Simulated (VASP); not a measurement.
P2W: single point with PBE

P2W:

```
CELL_PARAMETERS angstrom
1.58245 -5.57995 0.00000
1.58245 5.57995 0.00000
0.00000 0.00000 4.97320
ATOMIC_POSITIONS crystal
P 0.57010 0.42990 0.38330
P 0.42990 0.57010 0.88330
P 0.70200 0.29800 0.69970
P 0.29800 0.70200 0.19970
W 0.90686 0.09314 0.50000
W 0.09314 0.90686 0.00000
```

| Item | Value |
| --- | --- |
| Program | VASP 6.6.1 |
| Task | single point |
| Functional | PBE |
| Potentials or basis | VASP PAW PBE potentials, release 64 (P, W_sv) |
| Cutoff | 520 eV |
| k mesh | 6 × 6 × 4 |
| Occupations | gaussian, width 0.1 eV |
| Spin | no spin polarisation |
| Dipole correction | no |
| Further INCAR settings | ALGO = Normal; EDIFF = 1e-06; NBANDS = 33 |

- Pressure: 3.7 GPa
- Largest force: 0.090 eV/Å
- Band gap on the k mesh: none (metal or under the smearing width)

Forces on the atoms (eV/Å):
```
P    0.000 -0.004 -0.011
P    0.000  0.004 -0.011
P    0.000 -0.089  0.018
P    0.000  0.089  0.018
W    0.000 -0.036 -0.007
W    0.000  0.036 -0.007
```

Stress tensor (GPa, compression positive):
```
4.13 0.00 0.00
0.00 3.51 0.00
0.00 0.00 3.37
```

Levels at points of the mesh, in eV from the Fermi level:
```csv
k point,band 22,band 23,band 24,band 25,band 26,band 27
"(0.00, 0.00, 0.00)",-1.60,-1.26,-0.98,0.23,1.24,1.29
"(0.50, 0.00, 0.00)",-2.84,-1.71,0.17,1.04,2.25,2.71
"(0.50, 0.50, 0.00)",-1.53,-1.26,-0.84,-0.18,0.44,0.98
"(0.00, 0.00, 0.50)",-1.23,-0.25,-0.25,0.91,0.91,1.88
"(0.50, 0.00, 0.50)",-3.40,-1.09,-1.09,1.25,1.25,2.61
"(0.50, 0.50, 0.50)",-1.83,-1.20,-1.20,0.95,0.95,2.69
```

It took 99 s on 1 thread of AMD EPYC 9R45 (Zen 5), on a shared host, peak memory 0.29 GiB.

The run has no spin-orbit coupling, so splittings on W are missing.
